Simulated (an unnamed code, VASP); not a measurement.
# Cross-check of BaSrZr2O6 between VASP and the unnamed code

One calculation is typed for both programs; each brings its own data sets. How far apart do they land? The cell is taken from a series of runs on this material, whose earlier steps may have relaxed, scaled, displaced or heated it; both programs get it as it stands.

Program: the unnamed code. Level of theory: plane waves, with VASP 6.6.1 beside it; HSE06. Results are calculated unless marked as measured.

## (1) The starting structure

The structure is orthorhombic, space group Cmmm (No. 65). The conventional cell has a = 8.434 Å, b = 8.467 Å, c = 4.228 Å, α = 90.00°, β = 90.00°, γ = 90.00°. Nearest to Ba lie 12 O at 2.83 to 3.19 Å. Sr has 12 O at 2.79 to 3.16 Å nearest. Zr has 6 O at 2.11 to 2.14 Å nearest. Nearest to O lie 2 Zr at 2.11 Å and 2 Ba at 2.99 Å and 2 Sr at 2.99 Å. O has 2 Zr at 2.14 Å and 2 Sr at 2.79 Å and 2 Ba at 3.19 Å nearest. O has 2 Zr at 2.12 Å and 2 Ba at 2.83 Å and 2 Sr at 3.16 Å nearest. Farther neighbours and most contacts between anions are not listed.

As a file:

```xyz
10
Lattice="4.2168 -4.2335 0.0000 4.2168 4.2335 0.0000 0.0000 0.0000 4.2279" Properties=species:S:1:pos:R:3 pbc="T T T"
Ba    0.0000    0.0000    2.1140
Sr    4.2168    0.0000    2.1140
Zr    2.1084   -2.1167    0.0000
Zr    2.1084    2.1167    0.0000
O     2.1084   -2.1167    2.1140
O     2.1084    2.1167    2.1140
O     2.3911    0.0000    0.0000
O     6.0424    0.0000    0.0000
O     4.2168    2.3544    0.0000
O     4.2168   -2.3544    0.0000
```

## (2) VASP: single point, HSE06

With cell and atoms fixed, the geometry can't cause a difference; cores, projectors, grids and the points listed under the comparison can.

Lines of VASP's logs that name or quote its potential files are left out.

The run reads the wave functions of an earlier VASP run, which isn't shown here.

The input, INCAR:

```
SYSTEM = BaSrZr2O6
PREC = Accurate
ENCUT = 520
EDIFF = 1E-06
NELM = 100
ISMEAR = 0
SIGMA = 0.01
LREAL = .FALSE.
ALGO = Normal
LHFCALC = .TRUE.
AEXX = 0.25
GGA = PE
HFSCREEN = 0.208
LASPH = .TRUE.
NBANDS = 50
PRECFOCK = Fast
LORBIT = 11
LWAVE = .FALSE.
LCHARG = .FALSE.
KPAR = 2
NCORE = 4
ISIF = 2
```

The input, POSCAR:

```
BaSrZr2O6
1.0
    4.2167664700     -4.2334878000      0.0000000000
    4.2167664700      4.2334878000      0.0000000000
    0.0000000000      0.0000000000      4.2279077500
Ba Sr Zr O
1 1 2 6
Direct
    0.0000000000      0.0000000000      0.5000000000
    0.5000000000      0.5000000000      0.5000000000
    0.5000000000      0.0000000000      0.0000000000
    0.0000000000      0.5000000000      0.0000000000
    0.5000000000      0.0000000000      0.5000000000
    0.0000000000      0.5000000000      0.5000000000
    0.2835210050      0.2835210050      0.0000000000
    0.7164789950      0.7164789950      0.0000000000
    0.2219282968      0.7780717032      0.0000000000
    0.7780717032      0.2219282968      0.0000000000
```

The input, KPOINTS:

```
Automatic mesh
0
Gamma
2 2 4
0 0 0
```

PAW data sets: Ba_sv, Sr_sv, Zr_sv and O (PBE family, release 64).

The run is started by

```sh
mpirun -np 8 vasp_std
```

Numbers of over 12 decimals in the logs are rounded to 6 here.

The program printed:

```text
[banner, memory and clock lines left out]
running    8 mpi-ranks, on    1 nodes
 distrk:  each k-point on    4 cores,    2 groups
 distr:  one band on    4 cores,    1 groups

 POSCAR found type information on POSCAR BaSrZrO
 POSCAR found :  4 types and      10 ions
 LDA part: xc-table for (Slater+PW92), standard interpolation
 found WAVECAR, reading the header
 POSCAR, INCAR and KPOINTS ok, starting setup
 FFT: planning ... GRIDC
 FFT: planning ... GRID_SOFT
 FFT: planning ... GRID
 reading WAVECAR
 the WAVECAR file was read successfully
 initial charge from wavefunction
 entering main loop
       N       E                     dE             d eps       ncg     rms          rms(c)
DAV:   1    -0.991540150266E+02   -0.99154E+02   -0.22546E+00  1000   0.910E+00    0.411E+00
DAV:   2    -0.991274964277E+02    0.26519E-01   -0.17801E-01  1068   0.246E+00    0.267E+00
DAV:   3    -0.991112078601E+02    0.16289E-01   -0.58602E-02   974   0.123E+00    0.135E+00
DAV:   4    -0.991101583904E+02    0.10495E-02   -0.93398E-03  1286   0.421E-01    0.705E-01
DAV:   5    -0.991091450574E+02    0.10133E-02   -0.23916E-03  1114   0.232E-01    0.371E-01
DAV:   6    -0.991089919330E+02    0.15312E-03   -0.34699E-04  1170   0.970E-02    0.207E-01
DAV:   7    -0.991089173885E+02    0.74544E-04   -0.57929E-05  1202   0.431E-02    0.117E-01
DAV:   8    -0.991089011887E+02    0.16200E-04   -0.30432E-05  1144   0.273E-02    0.659E-02
DAV:   9    -0.991088974768E+02    0.37119E-05   -0.69201E-06  1136   0.156E-02    0.378E-02
DAV:  10    -0.991088968878E+02    0.58901E-06   -0.18810E-06   690   0.918E-03
   1 F= -.99108897E+02 E0= -.99108897E+02  d E =-.627039E-18
```

From OUTCAR (step 2):

```text
ion  position               nearest neighbor table
   1  0.000  0.000  0.500-   9 2.83  10 2.83   9 2.83  10 2.83   5 2.99   6 2.99   6 2.99   5 2.99
                             7 3.19   8 3.19   7 3.19   8 3.19   3 3.66   4 3.66   4 3.66   3 3.66
   2  0.500  0.500  0.500-   7 2.79   8 2.79   7 2.79   8 2.79   5 2.99   6 2.99   5 2.99   6 2.99
                             9 3.16  10 3.16   9 3.16  10 3.16   3 3.66   4 3.66   3 3.66   3 3.66
   3  0.500  0.000  0.000-   5 2.11   5 2.11  10 2.12   9 2.12   8 2.14   7 2.14   1 3.66   1 3.66
                             2 3.66   2 3.66   2 3.66   2 3.66   1 3.66   1 3.66
   4  0.000  0.500  0.000-   6 2.11   6 2.11  10 2.12   9 2.12   8 2.14   7 2.14   1 3.66   1 3.66
                             2 3.66   2 3.66   1 3.66   1 3.66   2 3.66   2 3.66
   5  0.500  0.000  0.500-   3 2.11   3 2.11   1 2.99   2 2.99   2 2.99   1 2.99
   6  0.000  0.500  0.500-   4 2.11   4 2.11   1 2.99   2 2.99   1 2.99   2 2.99
   7  0.284  0.284  0.000-   3 2.14   4 2.14   2 2.79   2 2.79   1 3.19   1 3.19
   8  0.716  0.716  0.000-   3 2.14   4 2.14   2 2.79   2 2.79   1 3.19   1 3.19
   9  0.222  0.778  0.000-   3 2.12   4 2.12   1 2.83   1 2.83   2 3.16   2 3.16
  10  0.778  0.222  0.000-   3 2.12   4 2.12   1 2.83   1 2.83   2 3.16   2 3.16

  LATTYP: Found a base centered orthorhombic cell.
 ALAT       =     8.4335329400
 B/A-ratio  =     1.0039654389
 C/A-ratio  =     0.5013210691

 Subroutine GETGRP returns: Found  8 space group operations
 (whereof  8 operations were pure point group operations)

The static configuration has the point symmetry D_2h.

 Found      9 irreducible k-points:

   k-points           NKPTS =      9   k-points in BZ     NKDIM =     16   number of bands    NBANDS=     50

   dimension x,y,z NGX =    48 NGY =   48 NGZ =   32
   dimension x,y,z NGXF=    96 NGYF=   96 NGZF=   64

   ENCUT  =  520.0 eV  38.22 Ry    6.18 a.u.  11.11 11.11  7.86*2*pi/ulx,y,z

   NELECT =      80.0000    total number of electrons

 k-points in reciprocal lattice and weights: Automatic mesh
   0.00000000  0.00000000  0.00000000       0.062
   0.50000000 -0.00000000  0.00000000       0.125
   0.50000000  0.50000000  0.00000000       0.062
   0.00000000  0.00000000  0.25000000       0.125
   0.50000000 -0.00000000  0.25000000       0.250
   0.50000000  0.50000000  0.25000000       0.125
   0.00000000  0.00000000  0.50000000       0.062
   0.50000000 -0.00000000  0.50000000       0.125
   0.50000000  0.50000000  0.50000000       0.062

  exchange ACFDT corr.  =         0.00000000  see jH, gK, PRB 81, 115126

 average (electrostatic) potential at core
       1 -30.4595       2 -31.6822       3 -74.1736       4 -74.1736       5 -63.4586
       6 -63.4586       7 -63.3995       8 -63.3995       9 -63.3864      10 -63.3864

 E-fermi :   2.4850

 k-point     1 :       0.0000    0.0000    0.0000
  band No.  band energies     occupation
    ...
     36       1.5055      2.00000
     37       2.0386      2.00000
     38       2.0473      2.00000
     39       2.0922      2.00000
     40       2.1311      2.00000
     41       6.9938      0.00000
     42       7.0543      0.00000
     43       7.1831      0.00000
     44       8.7497      0.00000
     45       8.8076      0.00000
    ...

 k-point     2 :       0.5000   -0.0000    0.0000
  band No.  band energies     occupation
    ...
     36       1.3844      2.00000
     37       1.6389      2.00000
     38       1.6765      2.00000
     39       1.8482      2.00000
     40       1.9247      2.00000
     41       8.1897      0.00000
     42       8.2367      0.00000
     43       8.3650      0.00000
     44       8.3990      0.00000
     45       8.7515      0.00000
    ...

 k-point     3 :       0.5000    0.5000    0.0000
  band No.  band energies     occupation
    ...
     36       0.8956      2.00000
     37       1.7745      2.00000
     38       1.7858      2.00000
     39       1.8112      2.00000
     40       1.8244      2.00000
     41       7.4307      0.00000
     42       7.5180      0.00000
     43       9.3331      0.00000
     44       9.4135      0.00000
     45       9.4328      0.00000
    ...

  Total       -6.8818306     -6.1548433     -5.6830653     -0.0000000      0.0000000      0.0000000
  in kB      -73.0434370    -65.3272266    -60.3197966     -0.0000000      0.0000000      0.0000000
  external PRESSURE =     -66.2301534 kB  Pullay stress =       0.0000000 kB

  energy-cutoff  :      520.00
  volume of cell :      150.95
      direct lattice vectors                 reciprocal lattice vectors
     4.216766470 -4.233487800  0.000000000     0.118574269 -0.118105927  0.000000000
     4.216766470  4.233487800  0.000000000     0.118574269  0.118105927  0.000000000
     0.000000000  0.000000000  4.227907750     0.000000000  0.000000000  0.236523609

 POSITION                                       TOTAL-FORCE (eV/Angst)
 -----------------------------------------------------------------------------------
      0.00000      0.00000      2.11395        -0.000000      0.000000      0.000000
      4.21677      0.00000      2.11395        -0.000000     -0.000000      0.000000
      2.10838     -2.11674      0.00000        -0.000000      0.000000      0.000000
      2.10838      2.11674      0.00000        -0.000000      0.000000      0.000000
      2.10838     -2.11674      2.11395        -0.000000      0.000000      0.000000
      2.10838      2.11674      2.11395        -0.000000     -0.000000      0.000000
      2.39108      0.00000      0.00000        -0.059971      0.000000     -0.000000
      6.04245      0.00000      0.00000         0.059971      0.000000      0.000000
      4.21677      2.35443      0.00000        -0.000000     -0.083356      0.000000
      4.21677     -2.35443      0.00000        -0.000000      0.083356      0.000000
 -----------------------------------------------------------------------------------
    total drift:                                0.000001      0.000001     -0.000000

  FREE ENERGIE OF THE ION-ELECTRON SYSTEM (eV)
  ---------------------------------------------------
  free  energy   TOTEN  =       -99.1088968878 eV

  energy  without entropy=      -99.1088968878  energy(sigma->0) =      -99.10889689

 total charge
# of ion       s       p       d       tot
------------------------------------------
    1        1.998   5.640   0.232   7.870
    2        1.991   5.818   0.124   7.933
    3        2.186   6.077   1.264   9.527
    4        2.186   6.077   1.264   9.527
    5        1.562   3.505   0.000   5.067
    6        1.562   3.505   0.000   5.067
    7        1.560   3.498   0.000   5.058
    8        1.560   3.498   0.000   5.058
    9        1.563   3.507   0.000   5.070
   10        1.563   3.507   0.000   5.070
--------------------------------------------------
tot         17.732  44.630   2.883  65.245

[... 3 further parts left out ...]
```

The k-mesh is coarse for exact exchange; levels may shift by about 0.1 eV on a finer one. Harder data sets than Ba_sv exist (the GW ones), and pressures, volumes and forces can shift noticeably with them.

[end of part 1 of 2]

[Lines on the potential files, build, host, timing and source positions are cut from VASP's logs without a mark.]

[Logs are printed without paths, hosts, clocks, repeated set-up lines and the standing remarks that a program may print on its own settings, such as how far it seeks lower states.]

[Hosts, paths, dates, database ids (printed as entryN), source tags and the programs' standing remarks are cut or masked in the printed files.]

[VASP runs that did not converge can be left out without a line of their own.]
